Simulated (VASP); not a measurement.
A run of VASP 6.6.1:

Contents of INCAR:

```
ALGO = Fast ; EDIFF = 1E-7
ENCUT = 520 ; GGA = CA
ISIF = 2 ; ISMEAR = 0
LASPH = T ; LCHARG = F
LREAL = F ; LWAVE = F
NBANDS = 17 ; NELM = 100
PREC = Accurate ; SIGMA = 0.03
```

File KPOINTS:

```
k-points
0
Gamma
  9 9 8
```

File POSCAR:

```
CaAlSiH
1.0
    4.1578494624      0.0000000000      0.0000000000
   -2.0789247312      3.6008032596      0.0000000000
    0.0000000000      0.0000000000      4.5320194133
Ca Al Si H
1 1 1 1
Direct
    1.0000000000      0.0000000000     -0.0076153543
    0.6666666667      0.3333333333      0.4583131213
    0.3333333333      0.6666666667      0.5924134581
    0.6666666667      0.3333333333      0.0715695219
```

Potentials or basis: VASP PAW LDA potentials, release 64 (Ca_sv, Al, Si, H).

The run is started by

```sh
$ cat potpaw_LDA.64/Ca_sv/POTCAR potpaw_LDA.64/Al/POTCAR potpaw_LDA.64/Si/POTCAR potpaw_LDA.64/H/POTCAR > POTCAR
$ mpirun -np 1 vasp_std > vasp.out
```

Hardware: 1 thread of Intel(R) Xeon(R) Platinum 8259CL CPU @ 2.50GHz (Skylake/Cascade Lake), with other jobs on the host.

Task: How long does it take, and how much memory?

Result: Wall time 2.2 min on 1 thread of Intel(R) Xeon(R) Platinum 8259CL CPU @ 2.50GHz (Skylake/Cascade Lake), with other jobs on the host, peak memory 0.24 GiB. Counts: scf iterations 23, k points 81.
